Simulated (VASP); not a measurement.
Set up this calculation in VASP 6.6.1, as the native input.

| Property | Result |
| --- | --- |
| Task | single point |
| Functional | PBE |
| Potentials or basis | VASP PAW PBE potentials, release 64 (Li_sv, B) |
| Cutoff | 520 eV |
| k mesh | 12 × 12 × 14 |
| Occupations | gaussian, width 0.1 eV |
| Spin | no spin polarisation |
| Dipole correction | no |
| Further INCAR settings | ALGO = Normal; EDIFF = 1e-07; NBANDS = 14 |

The structure of LiB lies in POSCAR:

```
LiB
1.0
    3.9058925939      0.0000000000      0.0000000000
   -1.9529462970      3.3826022107      0.0000000000
    0.0000000000      0.0000000000      3.0616715294
Li B
2 2
Direct
    0.3333333300      0.6666666700      0.2500000000
    0.6666666700      0.3333333300      0.7500000000
    0.0000000000      0.0000000000      0.2500000000
    0.0000000000      0.0000000000      0.7500000000
```

This cell differs from its parent crystal: strained.

The input as run:

INCAR

```
SYSTEM = LiB
  PREC = Accurate
  ENCUT = 520
  EDIFF = 1E-7
  ISMEAR = 0
  SIGMA = 0.1
  LREAL = .FALSE.
  LASPH = .TRUE.
  NELM = 100
  ALGO = Normal
  ISIF = 2
  LWAVE = .FALSE.
  LCHARG = .FALSE.
  GGA = PE
  NBANDS = 14
```

KPOINTS

```
regular mesh
0
G
  12 12 14
  0 0 0
```

Potentials or basis: VASP PAW PBE potentials, release 64 (Li_sv, B).

Run with:

```bash
$ cat potpaw_PBE.64/Li_sv/POTCAR potpaw_PBE.64/B/POTCAR > POTCAR
$ mpirun -np 1 vasp_std > vasp.out
```

It gave:

| Quantity | Value |
| --- | --- |
| Band gap on the k mesh | zero (bands 6 and 7 overlap by 2.00 eV) |

Caveat: the cell differs from its parent crystal (strained).

It took 35 s on 1 thread of Intel(R) Xeon(R) 6975P-C (Granite Rapids), on a shared host, peak memory 0.2 GiB.
